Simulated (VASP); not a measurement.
# MoSe2: the band gap up a ladder of functionals

Which functional reproduces the measured band gap of MoSe2, and what does it cost? The levels: LDA, PBE, TB-mBJ, AM05, HSE06, PBE-EpsX, PBE0, PBE + SOC and TB-mBJ + SOC. The start is a cell from a database of measured crystal structures.

Main program and level: VASP 6.6.1; LDA; plane waves and PAW (Mo_sv, Se), in the first sound run; inputs show where later runs differ.

The experiments to compare with:

“Raman Scattering with infrared excitation resonant with MoSe2 indirect band gap” (2022, arxiv:2208.02505) reports for MoSe2, 2H, by FTIR transmission, Tauc procedure (commercial single crystal, 300 K): band gap (indirect gap from Tauc analysis of absorbance) 1.16 ± 0.02 eV [Tauc extrapolation of absorbance; indirect phonon-assisted edge, differs from the PL …].

This is a report of a sequence of runs, with most program output left out.

The database entry behind the starting cell has ideal inner coordinates that were not refined, so it need not match the best structure at ambient conditions.

## (1) Set-up

It takes space group P6_3/mmc (No. 194, hexagonal). The conventional cell has a = 3.288 Å, b = 3.288 Å, c = 12.900 Å, α = 90.00°, β = 90.00°, γ = 120.00°. Nearest to Mo lie 6 Se at 2.49 Å. Nearest to Se lie 3 Mo at 2.49 Å. Farther neighbours and most contacts between anions are not listed.

Coordinates:

```cif
data_structure
_symmetry_space_group_name_H-M 'P6_3/mmc'
_symmetry_Int_Tables_number 194
_cell_length_a 3.2880
_cell_length_b 3.2880
_cell_length_c 12.9000
_cell_angle_alpha 90.000
_cell_angle_beta 90.000
_cell_angle_gamma 120.000
_cell_volume 120.78
loop_
_atom_site_label
_atom_site_type_symbol
_atom_site_symmetry_multiplicity
_atom_site_Wyckoff_symbol
_atom_site_fract_x
_atom_site_fract_y
_atom_site_fract_z
_atom_site_occupancy
Mo1 Mo 2 c 0.33333 0.66667 0.25000 1
Se1 Se 4 f 0.33333 0.66667 0.62500 1
```

## (2) Bands with LDA, k 5×5×1

The mesh alone shows little of the dispersion and can miss band extrema, so KPOINTS_OPT adds a path through the symmetry points after the self-consistent cycle. LDA, the lowest rung, knows the local density alone.

The input, INCAR:

```
SYSTEM = MoSe2
PREC = Accurate
ENCUT = 400
EDIFF = 1E-06
NELM = 100
ISMEAR = 0
SIGMA = 0.02
LREAL = .FALSE.
ALGO = Normal
GGA = CA
NBANDS = 42
LASPH = .TRUE.
LORBIT = 11
LWAVE = .FALSE.
LCHARG = .FALSE.
KPAR = 2
NCORE = 4
```

The input, POSCAR:

```
MoSe2
1.0
    3.2880000000      0.0000000000      0.0000000000
   -1.6440000000      2.8474915276      0.0000000000
    0.0000000000      0.0000000000     12.9000000000
Mo Se
2 4
Direct
    0.3333333333      0.6666666667      0.2500000000
    0.6666666667      0.3333333333      0.7500000000
    0.3333333333      0.6666666667      0.6250000000
    0.6666666667      0.3333333333      0.1250000000
    0.3333333333      0.6666666667      0.8750000000
    0.6666666667      0.3333333333      0.3750000000
```

The input, KPOINTS:

```
Automatic mesh
0
Gamma
5 5 1
0 0 0
```

The input, KPOINTS_OPT:

```
Line mode
16
Line-mode
Reciprocal
  0.00000000   0.00000000   0.00000000 GAMMA
  0.50000000   0.00000000   0.00000000 M

  0.50000000   0.00000000   0.00000000 M
  0.33333333   0.33333333   0.00000000 K

  0.33333333   0.33333333   0.00000000 K
  0.00000000   0.00000000   0.00000000 GAMMA

  0.00000000   0.00000000   0.00000000 GAMMA
  0.00000000   0.00000000   0.50000000 A

  0.00000000   0.00000000   0.50000000 A
  0.50000000   0.00000000   0.50000000 L

  0.50000000   0.00000000   0.50000000 L
  0.33333333   0.33333333   0.50000000 H

  0.33333333   0.33333333   0.50000000 H
  0.00000000   0.00000000   0.50000000 A

  0.50000000   0.00000000   0.50000000 L
  0.50000000   0.00000000   0.00000000 M

  0.33333333   0.33333333   0.00000000 K
  0.33333333   0.33333333   0.50000000 H
```

Potentials, in the order of the species: Mo_sv and Se (PBE family, release 64).

Command:

```sh
mpirun -np 8 vasp_std
```

Wall time 20 s (8 MPI ranks of Intel Xeon 6975P-C (Granite Rapids), shared host); peak memory 1.1 GiB.

Spin-orbit coupling is off here; it would split degenerate levels. The PAW data sets were made with PBE, though LDA sets exist; this is a small mismatch.

Numbers from this step:

| Property | Result |
| --- | --- |
| SCF cycles | 14 |
| electrons | 52 |
| bands | 42 |
| irreducible k-points | 5 |
| symmetry operations | 24 |
| free energy (TOTEN) | -45.31 eV |
| Fermi energy | 6.524 eV |
| pressure | 1.324 GPa |
| metallic | no |
| least gap on mesh and path | 0.7898 eV |
| least direct gap on mesh and path | 1.375 eV |
| valence top at k | 0, 0, 0 |
| conduction bottom at k | 0.1778, 0.1778, 0 |
| least direct gap at k | 0.3333, 0.3333, 0 |

Electronic bands along the path, in eV, zero at the valence-band top; v1 is the highest filled band, c1 the lowest empty one:

| point | v4 | v3 | v2 | v1 | c1 | c2 | c3 | c4 |
| --- | --- | --- | --- | --- | --- | --- | --- | --- |
| Γ | -1.85 | -1.13 | -0.86 | 0.00 | 2.39 | 2.39 | 2.44 | 2.44 |
| 0.47 of the way | -2.03 | -1.32 | -1.21 | -1.19 | 1.17 | 1.80 | 1.84 | 2.02 |
| M | -1.40 | -1.33 | -1.23 | -1.20 | 1.33 | 1.38 | 1.69 | 1.96 |
| 0.53 of the way | -2.52 | -2.11 | -0.96 | -0.77 | 1.20 | 1.30 | 2.08 | 2.21 |
| K | -2.45 | -2.45 | -0.71 | -0.52 | 0.85 | 0.85 | 1.68 | 2.64 |
| 0.53 of the way | -1.53 | -1.33 | -1.30 | -1.17 | 0.88 | 1.57 | 1.65 | 1.66 |
| Γ | -1.85 | -1.13 | -0.86 | 0.00 | 2.39 | 2.39 | 2.44 | 2.44 |
| 0.53 of the way | -1.86 | -1.72 | -0.47 | -0.05 | 2.40 | 2.40 | 2.43 | 2.43 |
| A | -1.87 | -1.87 | -0.20 | -0.20 | 2.41 | 2.41 | 2.41 | 2.41 |
| 0.47 of the way | -1.76 | -1.76 | -1.17 | -1.17 | 1.49 | 1.49 | 1.90 | 1.90 |
| L | -1.30 | -1.30 | -1.27 | -1.27 | 1.36 | 1.36 | 1.84 | 1.84 |
| 0.47 of the way | -2.35 | -2.35 | -0.89 | -0.89 | 1.31 | 1.31 | 2.03 | 2.03 |
| H | -2.60 | -2.60 | -0.63 | -0.63 | 0.85 | 0.85 | 2.15 | 2.15 |
| 0.47 of the way | -1.54 | -1.54 | -1.33 | -1.33 | 1.11 | 1.11 | 1.71 | 1.71 |
| A | -1.87 | -1.87 | -0.20 | -0.20 | 2.41 | 2.41 | 2.41 | 2.41 |
| jump to L | -1.30 | -1.30 | -1.27 | -1.27 | 1.36 | 1.36 | 1.84 | 1.84 |
| 0.47 of the way | -1.37 | -1.31 | -1.24 | -1.23 | 1.34 | 1.37 | 1.74 | 1.92 |
| M | -1.40 | -1.33 | -1.23 | -1.20 | 1.33 | 1.38 | 1.69 | 1.96 |
| jump to K | -2.45 | -2.45 | -0.71 | -0.52 | 0.85 | 0.85 | 1.68 | 2.64 |
| 0.47 of the way | -2.51 | -2.51 | -0.69 | -0.55 | 0.85 | 0.85 | 1.80 | 2.56 |
| H | -2.60 | -2.60 | -0.63 | -0.63 | 0.85 | 0.85 | 2.15 | 2.15 |

Of the projections kept (Mo, Se), the largest for each band there; the rest of the weight can lie on other orbitals:

| point | v4 | v3 | v2 | v1 | c1 | c2 | c3 | c4 |
| --- | --- | --- | --- | --- | --- | --- | --- | --- |
| Γ | Mo 0.66 | Mo 0.85 | Se 0.95 | Mo 0.73 | Se 0.60 | Se 0.60 | Se 0.62 | Se 0.62 |
| M | Se 0.82 | Mo 0.63 | Mo 0.73 | Se 0.80 | Mo 0.95 | Mo 0.94 | Mo 0.92 | Mo 0.91 |
| K | Se 0.62 | Se 0.62 | Mo 0.86 | Mo 0.83 | Mo 0.92 | Mo 0.92 | Mo 0.76 | Mo 0.81 |
| Γ | Mo 0.66 | Mo 0.85 | Se 0.95 | Mo 0.73 | Se 0.60 | Se 0.60 | Se 0.62 | Se 0.62 |
| A | Mo 0.66 | Mo 0.66 | Mo 0.65 | Mo 0.65 | Se 0.61 | Se 0.61 | Se 0.61 | Se 0.61 |
| L | Se 0.81 | Se 0.81 | Mo 0.68 | Mo 0.68 | Mo 0.95 | Mo 0.95 | Mo 0.92 | Mo 0.92 |

Force by atom:

| atom | x (eV/Å) | y (eV/Å) | z (eV/Å) | size |
| --- | --- | --- | --- | --- |
| Mo1 | 0.000 | 0.000 | 0.000 | 0.000 |
| Mo2 | 0.000 | 0.000 | 0.000 | 0.000 |
| Se3 | 0.000 | 0.000 | -0.673 | 0.673 |
| Se4 | 0.000 | 0.000 | -0.673 | 0.673 |
| Se5 | 0.000 | 0.000 | 0.673 | 0.673 |
| Se6 | 0.000 | 0.000 | 0.673 | 0.673 |

The gap is 0.79 eV, indirect, from Γ to a point between the labelled ones. The gap lies -0.37 eV from the measured 1.16 eV.

## (3) Bands with PBE, k 5×5×1

This step: PBE; plane waves and PAW (Mo_sv, Se) (VASP 6.6.1).

PBE, the usual starting point, adds the gradient of the density.

INCAR: that of step 2 with these lines changed.

```diff
@@ -9,3 +9,3 @@
 ALGO = Normal
-GGA = CA
+GGA = PE
 NBANDS = 42
```

POSCAR is that of step 2.

KPOINTS is that of step 2.

KPOINTS_OPT is that of step 2.

Command:

```sh
mpirun -np 8 vasp_std
```

The job ended after 21 s (8 MPI ranks; peak memory 1.2 GiB; 2.6 min of CPU time).

At this level the cell is under a pressure of 8.2 GPa, so at these settings it is away from equilibrium.

Numbers from this step:

* free energy (TOTEN): -39.68 eV
* Fermi energy: 6.753 eV
* pressure: 8.202 GPa
* least gap on mesh and path: 0.8544 eV
* least direct gap on mesh and path: 1.377 eV

Electronic bands along the path, in eV, zero at the valence-band top; v1 is the highest filled band, c1 the lowest empty one:

| point | v4 | v3 | v2 | v1 | c1 | c2 | c3 | c4 |
| --- | --- | --- | --- | --- | --- | --- | --- | --- |
| Γ | -1.84 | -1.09 | -0.88 | 0.00 | 2.41 | 2.41 | 2.46 | 2.46 |
| 0.47 of the way | -2.02 | -1.30 | -1.22 | -1.17 | 1.23 | 1.81 | 1.90 | 2.04 |
| M | -1.40 | -1.33 | -1.22 | -1.21 | 1.36 | 1.41 | 1.73 | 1.99 |
| 0.53 of the way | -2.52 | -2.13 | -0.93 | -0.75 | 1.23 | 1.32 | 2.12 | 2.24 |
| K | -2.46 | -2.46 | -0.67 | -0.50 | 0.88 | 0.88 | 1.76 | 2.67 |
| 0.53 of the way | -1.54 | -1.31 | -1.28 | -1.19 | 0.94 | 1.63 | 1.68 | 1.69 |
| Γ | -1.84 | -1.09 | -0.88 | 0.00 | 2.41 | 2.41 | 2.46 | 2.46 |
| 0.53 of the way | -1.84 | -1.69 | -0.47 | -0.05 | 2.41 | 2.41 | 2.44 | 2.44 |
| A | -1.86 | -1.86 | -0.20 | -0.20 | 2.42 | 2.42 | 2.42 | 2.42 |
| 0.47 of the way | -1.76 | -1.76 | -1.16 | -1.16 | 1.54 | 1.54 | 1.92 | 1.92 |
| L | -1.30 | -1.30 | -1.26 | -1.26 | 1.38 | 1.38 | 1.87 | 1.87 |
| 0.47 of the way | -2.35 | -2.35 | -0.87 | -0.87 | 1.34 | 1.34 | 2.07 | 2.07 |
| H | -2.60 | -2.60 | -0.59 | -0.59 | 0.88 | 0.88 | 2.21 | 2.21 |
| 0.47 of the way | -1.55 | -1.55 | -1.31 | -1.31 | 1.17 | 1.17 | 1.74 | 1.74 |
| A | -1.86 | -1.86 | -0.20 | -0.20 | 2.42 | 2.42 | 2.42 | 2.42 |
| jump to L | -1.30 | -1.30 | -1.26 | -1.26 | 1.38 | 1.38 | 1.87 | 1.87 |
| 0.47 of the way | -1.37 | -1.30 | -1.24 | -1.23 | 1.37 | 1.40 | 1.78 | 1.95 |
| M | -1.40 | -1.33 | -1.22 | -1.21 | 1.36 | 1.41 | 1.73 | 1.99 |
| jump to K | -2.46 | -2.46 | -0.67 | -0.50 | 0.88 | 0.88 | 1.76 | 2.67 |
| 0.47 of the way | -2.52 | -2.52 | -0.65 | -0.52 | 0.88 | 0.88 | 1.87 | 2.60 |
| H | -2.60 | -2.60 | -0.59 | -0.59 | 0.88 | 0.88 | 2.21 | 2.21 |

Of the projections kept (Mo, Se), the largest for each band there; the rest of the weight can lie on other orbitals:

| point | v4 | v3 | v2 | v1 | c1 | c2 | c3 | c4 |
| --- | --- | --- | --- | --- | --- | --- | --- | --- |
| Γ | Mo 0.66 | Mo 0.85 | Se 0.95 | Mo 0.73 | Se 0.60 | Se 0.60 | Se 0.62 | Se 0.62 |
| M | Se 0.83 | Mo 0.64 | Mo 0.73 | Se 0.80 | Mo 0.95 | Mo 0.94 | Mo 0.93 | Mo 0.91 |
| K | Se 0.62 | Se 0.62 | Mo 0.86 | Mo 0.83 | Mo 0.92 | Mo 0.92 | Mo 0.75 | Mo 0.81 |
| Γ | Mo 0.66 | Mo 0.85 | Se 0.95 | Mo 0.73 | Se 0.60 | Se 0.60 | Se 0.62 | Se 0.62 |
| A | Mo 0.66 | Mo 0.66 | Mo 0.65 | Mo 0.65 | Se 0.61 | Se 0.61 | Se 0.61 | Se 0.61 |
| L | Se 0.81 | Se 0.81 | Mo 0.69 | Mo 0.69 | Mo 0.95 | Mo 0.95 | Mo 0.92 | Mo 0.92 |

Force by atom:

| atom | x (eV/Å) | y (eV/Å) | z (eV/Å) | size |
| --- | --- | --- | --- | --- |
| Mo1 | 0.00 | 0.00 | 0.00 | 0.00 |
| Mo2 | 0.00 | 0.00 | 0.00 | 0.00 |
| Se3 | 0.00 | 0.00 | -1.13 | 1.13 |
| Se4 | 0.00 | 0.00 | -1.13 | 1.13 |
| Se5 | 0.00 | 0.00 | 1.13 | 1.13 |
| Se6 | 0.00 | 0.00 | 1.13 | 1.13 |

The gap is 0.85 eV, indirect, from Γ to a point between the labelled ones. Against LDA that is +0.06 eV; the cost is about the same. The gap lies -0.31 eV from the measured 1.16 eV.

## (4) Bands with TB-mBJ, k 5×5×1

This step: TB-mBJ; plane waves and PAW (Mo_sv, Se) (VASP 6.6.1).

TB-mBJ is a local potential fitted to gaps: it costs far less than a hybrid but gives no energy.

INCAR: that of step 3 with these lines changed.

```diff
@@ -4,3 +4,3 @@
 EDIFF = 1E-06
-NELM = 100
+NELM = 150
 ISMEAR = 0
@@ -9,5 +9,5 @@
 ALGO = Normal
-GGA = PE
+METAGGA = MBJ
+LASPH = .TRUE.
 NBANDS = 42
-LASPH = .TRUE.
 LORBIT = 11
```

POSCAR is that of step 3.

KPOINTS is that of step 3.

KPOINTS_OPT is that of step 3.

Command:

```sh
mpirun -np 8 vasp_std
```

The job ended after 56 s (8 MPI ranks; peak memory 1.4 GiB; 6.8 min of CPU time).

This functional is a potential without an energy, so its energies, forces and stress mean nothing and are not read. The PAW data sets were made with PBE, which is usual practice but a small mismatch for other functionals.

The electronic bands at the labelled points (eV, zero at the valence-band top; v1 is the highest filled band, c1 the lowest empty one):

| point | v4 | v3 | v2 | v1 | c1 | c2 | c3 | c4 |
| --- | --- | --- | --- | --- | --- | --- | --- | --- |
| Γ | -1.89 | -0.97 | -0.97 | 0.00 | 2.47 | 2.47 | 2.52 | 2.52 |
| 0.47 of the way | -2.01 | -1.29 | -1.21 | -1.10 | 1.41 | 1.88 | 2.08 | 2.09 |
| M | -1.45 | -1.27 | -1.18 | -1.11 | 1.44 | 1.48 | 1.85 | 2.07 |
| 0.53 of the way | -2.56 | -2.19 | -0.82 | -0.68 | 1.31 | 1.39 | 2.23 | 2.33 |
| K | -2.53 | -2.53 | -0.55 | -0.42 | 0.97 | 0.97 | 2.03 | 2.74 |
| 0.53 of the way | -1.58 | -1.26 | -1.24 | -1.22 | 1.14 | 1.76 | 1.77 | 1.84 |
| Γ | -1.89 | -0.97 | -0.97 | 0.00 | 2.47 | 2.47 | 2.52 | 2.52 |
| 0.53 of the way | -1.90 | -1.64 | -0.48 | -0.05 | 2.48 | 2.48 | 2.51 | 2.51 |
| A | -1.91 | -1.91 | -0.20 | -0.20 | 2.49 | 2.49 | 2.49 | 2.49 |
| 0.47 of the way | -1.75 | -1.75 | -1.10 | -1.10 | 1.69 | 1.69 | 1.97 | 1.97 |
| L | -1.36 | -1.36 | -1.14 | -1.14 | 1.46 | 1.46 | 1.97 | 1.97 |
| 0.47 of the way | -2.39 | -2.39 | -0.78 | -0.78 | 1.41 | 1.41 | 2.18 | 2.18 |
| H | -2.67 | -2.67 | -0.49 | -0.49 | 0.97 | 0.97 | 2.42 | 2.42 |
| 0.47 of the way | -1.59 | -1.59 | -1.26 | -1.26 | 1.35 | 1.35 | 1.83 | 1.83 |
| A | -1.91 | -1.91 | -0.20 | -0.20 | 2.49 | 2.49 | 2.49 | 2.49 |
| jump to L | -1.36 | -1.36 | -1.14 | -1.14 | 1.46 | 1.46 | 1.97 | 1.97 |
| 0.47 of the way | -1.42 | -1.30 | -1.16 | -1.11 | 1.44 | 1.47 | 1.89 | 2.04 |
| M | -1.45 | -1.27 | -1.18 | -1.11 | 1.44 | 1.48 | 1.85 | 2.07 |
| jump to K | -2.53 | -2.53 | -0.55 | -0.42 | 0.97 | 0.97 | 2.03 | 2.74 |
| 0.47 of the way | -2.58 | -2.58 | -0.53 | -0.44 | 0.97 | 0.97 | 2.12 | 2.76 |
| H | -2.67 | -2.67 | -0.49 | -0.49 | 0.97 | 0.97 | 2.42 | 2.42 |

Of the projections kept (Mo, Se), the largest for each band there; the rest of the weight can lie on other orbitals:

| point | v4 | v3 | v2 | v1 | c1 | c2 | c3 | c4 |
| --- | --- | --- | --- | --- | --- | --- | --- | --- |
| Γ | Mo 0.63 | Se 0.95 | Mo 0.84 | Mo 0.72 | Se 0.59 | Se 0.59 | Se 0.61 | Se 0.61 |
| M | Se 0.83 | Se 0.80 | Mo 0.65 | Mo 0.73 | Mo 0.94 | Mo 0.93 | Mo 0.92 | Mo 0.91 |
| K | Se 0.65 | Se 0.65 | Mo 0.86 | Mo 0.84 | Mo 0.92 | Mo 0.92 | Mo 0.73 | Mo 0.80 |
| Γ | Mo 0.63 | Se 0.95 | Mo 0.84 | Mo 0.72 | Se 0.59 | Se 0.59 | Se 0.61 | Se 0.61 |
| A | Mo 0.63 | Mo 0.63 | Mo 0.66 | Mo 0.66 | Se 0.60 | Se 0.60 | Se 0.60 | Se 0.60 |
| L | Se 0.81 | Se 0.81 | Mo 0.69 | Mo 0.69 | Mo 0.94 | Mo 0.94 | Mo 0.91 | Mo 0.91 |

The gap is 0.97 eV, indirect, from Γ to K. Against LDA that is +0.18 eV; this run took 2.9 times the core time. The gap lies -0.19 eV from the measured 1.16 eV.

## (5) Bands with AM05, k 5×5×1

This step: AM05; plane waves and PAW (Mo_sv, Se) (VASP 6.6.1).

AM05 is built from the electron gas and the surface model, and does well on lattice constants.

The input, INCAR:

```
SYSTEM = MoSe2
PREC = Accurate
ENCUT = 400
EDIFF = 1E-06
NELM = 100
ISMEAR = 0
SIGMA = 0.02
LREAL = .FALSE.
ALGO = Normal
GGA = AM
NBANDS = 42
LASPH = .TRUE.
LORBIT = 11
LWAVE = .FALSE.
LCHARG = .FALSE.
KPAR = 2
NCORE = 4
```

POSCAR is that of step 4.

KPOINTS is that of step 4.

KPOINTS_OPT is that of step 4.

Command:

```sh
mpirun -np 8 vasp_std
```

The job ended after 29 s (8 MPI ranks; peak memory 1.2 GiB; 3.4 min of CPU time).

At this level the cell is under a pressure of 3.1 GPa, so at these settings it is away from equilibrium.

The electronic bands at the labelled points (eV, zero at the valence-band top; v1 is the highest filled band, c1 the lowest empty one):

| point | v4 | v3 | v2 | v1 | c1 | c2 | c3 | c4 |
| --- | --- | --- | --- | --- | --- | --- | --- | --- |
| Γ | -1.83 | -1.09 | -0.87 | 0.00 | 2.41 | 2.41 | 2.46 | 2.46 |
| 0.47 of the way | -2.02 | -1.31 | -1.22 | -1.18 | 1.23 | 1.82 | 1.89 | 2.04 |
| M | -1.40 | -1.35 | -1.24 | -1.20 | 1.37 | 1.41 | 1.74 | 2.00 |
| 0.53 of the way | -2.52 | -2.12 | -0.94 | -0.75 | 1.24 | 1.33 | 2.13 | 2.25 |
| K | -2.46 | -2.46 | -0.67 | -0.50 | 0.88 | 0.88 | 1.75 | 2.68 |
| 0.53 of the way | -1.53 | -1.31 | -1.29 | -1.18 | 0.94 | 1.62 | 1.68 | 1.69 |
| Γ | -1.83 | -1.09 | -0.87 | 0.00 | 2.41 | 2.41 | 2.46 | 2.46 |
| 0.53 of the way | -1.84 | -1.69 | -0.46 | -0.05 | 2.42 | 2.42 | 2.45 | 2.45 |
| A | -1.85 | -1.85 | -0.19 | -0.19 | 2.43 | 2.43 | 2.43 | 2.43 |
| 0.47 of the way | -1.76 | -1.76 | -1.17 | -1.17 | 1.54 | 1.54 | 1.92 | 1.92 |
| L | -1.30 | -1.30 | -1.28 | -1.28 | 1.39 | 1.39 | 1.88 | 1.88 |
| 0.47 of the way | -2.35 | -2.35 | -0.87 | -0.87 | 1.34 | 1.34 | 2.08 | 2.08 |
| H | -2.60 | -2.60 | -0.59 | -0.59 | 0.88 | 0.88 | 2.20 | 2.20 |
| 0.47 of the way | -1.54 | -1.54 | -1.31 | -1.31 | 1.17 | 1.17 | 1.74 | 1.74 |
| A | -1.85 | -1.85 | -0.19 | -0.19 | 2.43 | 2.43 | 2.43 | 2.43 |
| jump to L | -1.30 | -1.30 | -1.28 | -1.28 | 1.39 | 1.39 | 1.88 | 1.88 |
| 0.47 of the way | -1.36 | -1.32 | -1.25 | -1.23 | 1.38 | 1.41 | 1.79 | 1.96 |
| M | -1.40 | -1.35 | -1.24 | -1.20 | 1.37 | 1.41 | 1.74 | 2.00 |
| jump to K | -2.46 | -2.46 | -0.67 | -0.50 | 0.88 | 0.88 | 1.75 | 2.68 |
| 0.47 of the way | -2.51 | -2.51 | -0.65 | -0.52 | 0.88 | 0.88 | 1.87 | 2.60 |
| H | -2.60 | -2.60 | -0.59 | -0.59 | 0.88 | 0.88 | 2.20 | 2.20 |

Of the projections kept (Mo, Se), the largest for each band there; the rest of the weight can lie on other orbitals:

| point | v4 | v3 | v2 | v1 | c1 | c2 | c3 | c4 |
| --- | --- | --- | --- | --- | --- | --- | --- | --- |
| Γ | Mo 0.66 | Mo 0.85 | Se 0.95 | Mo 0.73 | Se 0.60 | Se 0.60 | Se 0.62 | Se 0.62 |
| M | Se 0.82 | Mo 0.64 | Mo 0.73 | Se 0.80 | Mo 0.95 | Mo 0.94 | Mo 0.92 | Mo 0.91 |
| K | Se 0.61 | Se 0.61 | Mo 0.86 | Mo 0.83 | Mo 0.92 | Mo 0.92 | Mo 0.75 | Mo 0.81 |
| Γ | Mo 0.66 | Mo 0.85 | Se 0.95 | Mo 0.73 | Se 0.60 | Se 0.60 | Se 0.62 | Se 0.62 |
| A | Mo 0.66 | Mo 0.66 | Mo 0.65 | Mo 0.65 | Se 0.61 | Se 0.61 | Se 0.61 | Se 0.61 |
| L | Se 0.81 | Se 0.81 | Mo 0.68 | Mo 0.68 | Mo 0.95 | Mo 0.95 | Mo 0.92 | Mo 0.92 |

The gap is 0.85 eV, indirect, from Γ to a point between the labelled ones. Against LDA that is +0.06 eV; this run took 1.5 times the core time. The gap lies -0.31 eV from the measured 1.16 eV.

## (6) Starting orbitals for the hybrid

This step: PBE; plane waves and PAW (Mo_sv, Se) (VASP 6.6.1).

A hybrid converges badly from random orbitals, so a cheap semilocal run writes a WAVECAR on the same mesh first.

The input, INCAR:

```
SYSTEM = MoSe2
PREC = Accurate
ENCUT = 400
EDIFF = 1E-05
NELM = 100
ISMEAR = 0
SIGMA = 0.02
LREAL = .FALSE.
ALGO = Normal
GGA = PE
NBANDS = 32
LASPH = .TRUE.
LORBIT = 11
LWAVE = .TRUE.
LCHARG = .FALSE.
KPAR = 2
NCORE = 4
```

POSCAR is that of step 5.

KPOINTS is that of step 5.

Command:

```sh
mpirun -np 8 vasp_std
```

Wall time 4 s (8 MPI ranks); peak memory 1.1 GiB; 24 s of CPU time.

The gap is read on the k-mesh alone, so it is an upper bound where the band edges lie off the mesh.

A gap read on the k-mesh alone can miss the band edges.

Numbers from this step:

| Property | Result |
| --- | --- |
| SCF cycles | 14 |
| bands | 32 |
| free energy (TOTEN) | -39.68 eV |
| Fermi energy | 6.765 eV |
| pressure | 8.195 GPa |
| conduction bottom at k | 0.2, 0.2, 0 |
| least direct gap at k | 0.4, 0.2, 0 |
| gap on the k-mesh | 0.875 eV |
| least direct gap on the k-mesh | 1.886 eV |

Force by atom:

(Unchanged from step 3.)

(Continued in part 2 of 3.)

[Lines on the potential files, build, host, timing and source positions are cut from VASP's logs without a mark.]

[Logs are printed without paths, hosts, clocks, repeated set-up lines and the standing remarks that a program may print on its own settings, such as how far it seeks lower states.]

[Hosts, paths, dates, database ids (printed as entryN), source tags and the programs' standing remarks are cut or masked in the printed files.]

[A measured line is paired with the nearest computed mode of its activity, which favours agreement.]

[In band tables of VASP the shares of atoms and orbitals are scaled to a sum of 1 inside the atoms' spheres.]
